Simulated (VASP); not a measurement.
# LiLaTeS: electronic free energy of the static lattice less the lowest against volume, fitted and tested on a withheld row

System: LiLaTeS, 1 La, 1 Te, 1 S and 1 Li in the cell, space group P4/mmm. It takes the structure of a Materials Project entry for LiPrS2 (space group 123 there), with some of its atoms replaced by other elements, volume scaled by an estimate. From the study “LiLaTeS: structure and properties in VASP”.

Method: LDA; plane waves and PAW (La, Te, S, Li_sv); invented cell (VASP 6.6.1). Settings shared by all rows: PAW release LDA 64, 6×6×4 k-mesh, ENCUT 650 eV, ISMEAR -1, SIGMA 0.05 eV. Spin-orbit coupling is left out, and with elements this heavy it would split and shift bands near the Fermi level. The k-sampling is coarse for a metal, so the Fermi level, pressures and the shape of the cell carry errors. All values are for a static lattice at zero temperature.

Each row is one run; the cell is scaled evenly and the fractional positions agree within 0.0002.

Results; the value marked ? is withheld:

```
volume (Å³/atom)  electronic free energy of the static lattice less the lowest (meV/atom)
          24.139                                                                    19.22
          24.652                                                                     8.30
          25.166                                                                     2.04
           25.68                                                                     0.00
          26.193                                                                        ?
          26.707                                                                     6.93
           27.22                                                                    15.19
```

**Question.** Fit the rows given and predict the electronic free energy of the static lattice less the lowest at volume = 26.193 Å³/atom.

**Law.** Energy against volume follows the Birch–Murnaghan form, which is a polynomial in the Eulerian strain: third order, a cubic in t = (V/25.68)^(−2/3) − 1. In symbols, E = c0 + c1 t + c2 t² + c3 t³, with electronic free energy of the static lattice less the lowest in meV/atom.

**Fit.** Least squares on 6 rows gives c0 = -0.0024469, c1 = 5.6955, c2 = 10660.4 and c3 = 943.097.

```
volume (Å³/atom)          t  computed     fit  computed − fit
          24.139   0.042119     19.22  19.219           0.001
          24.652   0.027611      8.30   8.302          -0.002
          25.166    0.01357      2.04   2.040           0.000
           25.68          0      0.00  -0.002           0.002
          26.707  -0.025803      6.93   6.932          -0.002
           27.22  -0.038082     15.19  15.189           0.001
```

The slope vanishes at t = -2.67e-4, so the minimum lies at V = 25.68 × (1 + t)^(−3/2) = 25.69 Å³/atom. There B = V d²E/dV² = (4/9)(1 + t)² (d²E/dt²) / V = 59.1 GPa.

Shape and fractional positions are held, so this modulus can lie above that of a cell free to relax.

**Prediction.** At volume = 26.193 Å³/atom, t = -0.0131, so the law predicts 1.750 meV/atom. The computed value is 1.75 meV/atom, within one unit of its last digit of the prediction. The row lies between fitted rows, so this is an interpolation. The miss is of the size of the rounding of the printed values.

Wall times in the study that this comes from, which may hold more runs than are used here (VASP, SCF, LDA, LiLaTeS, 4 atoms, k-mesh 6×6×4, cutoff 650 eV): 7 runs, 24 to 29 s each, on 2 MPI ranks of Intel Xeon 6975P-C (Granite Rapids), shared host.

[Lines on the potential files, build, host, timing and source positions are cut from VASP's logs without a mark.]

[Logs are printed without paths, hosts, clocks, repeated set-up lines and the standing remarks that a program may print on its own settings, such as how far it seeks lower states.]

[Hosts, paths, dates, database ids (printed as entryN), source tags and the programs' standing remarks are cut or masked in the printed files.]

[A measured line is paired with the nearest computed mode of its activity, which favours agreement.]

[In band tables of VASP the shares of atoms and orbitals are scaled to a sum of 1 inside the atoms' spheres.]
